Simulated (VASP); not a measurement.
## CdS (Hawleyite): kohn-Sham gap at PBE against volume ratio, fitted and tested on a withheld row

System: CdS (Hawleyite), 1 Cd and 1 S in the cell, space group F-43m. From the study “G0W0 gap of CdS (Hawleyite) against strain”.

Method: GW series: G0W0 on PBE; plane waves and PAW (VASP 6.6.1). A straight line through gap against the logarithm of the volume has a slope of -2.96 eV for G0W0 and -2.13 eV for PBE, which is 28 % shallower; it misses the G0W0 points by up to 6 meV. A parabola through the other points puts the gap at ratio 1.03 at 1.911 eV, against 1.906 eV computed; left out in turn, the inner points are missed by up to 5 meV. Spin-orbit coupling is left out; with Cd in the cell it can split or shift band edges, by an amount that depends on which atoms form them and isn't tested here.

Results; the value marked ? is withheld:

```csv
volume ratio,Kohn-Sham gap at PBE (eV)
0.94,1.2641
0.97,?
1,1.1352
1.03,1.0717
1.06,1.0082
```

Q: Fit the rows given and predict the kohn-Sham gap at PBE at volume ratio = 0.97.

**Law.** While the same band edges bound the gap, it moves smoothly with the deformation; a parabola in u = ln(V/1) holds the slope and its change. In symbols, E_g = c0 + c1 u + c2 u², with kohn-Sham gap at PBE in eV.

**Fit.** Least squares on 4 rows gives c0 = 1.13531, c1 = -2.13231 and c2 = -0.825221.

```csv
volume ratio,u,computed,fit,computed − fit
0.94,-0.061875,1.2641,1.26409,0.00001
1,0,1.1352,1.13531,-0.00011
1.03,0.029559,1.0717,1.07156,0.00014
1.06,0.058269,1.0082,1.00826,-0.00006
```

The slope at u = 0 is -2.13 eV per unit of ln V, the volume deformation potential of the gap.

**Prediction.** At volume ratio = 0.97, u = -0.030459, so the law predicts 1.19949 eV. The computed value is 1.1996 eV, 0.00011 above the prediction (under 0.1 % of it). The row lies between fitted rows, so this is an interpolation.

Wall times in the study that this comes from, which may hold more runs than are used here (VASP, PBE, CdS, 2 atoms, k-mesh 6×6×6, cutoff 300 eV), all on 8 MPI ranks of Intel Xeon 6975P-C (Granite Rapids), shared host:

| run | bands | screening cutoff | runs | wall time |
| --- | --- | --- | --- | --- |
| SCF and bands | – | – | 1 | 2.8 s |
| empty bands | – | – | 5 | 2.2 to 2.4 s each |
| G0W0 | 208 | 150 eV | 5 | 1.8 to 1.9 min each |
| SCF | – | – | 4 | 1.6 to 1.8 s each |

Each time is that of one step. Some steps read the files of earlier runs, which need not all be listed here.

[Lines on the potential files, build, host, timing and source positions are cut from VASP's logs without a mark.]

[Logs are printed without paths, hosts, clocks, repeated set-up lines and the standing remarks that a program may print on its own settings, such as how far it seeks lower states.]

[Hosts, paths, dates, database ids (printed as entryN), source tags and the programs' standing remarks are cut or masked in the printed files.]

[Pressures printed for these runs are not shown converged in the cutoff: they can be off by several GPa and have the wrong sign.]

[In band tables of VASP the shares of atoms and orbitals are scaled to a sum of 1 inside the atoms' spheres.]
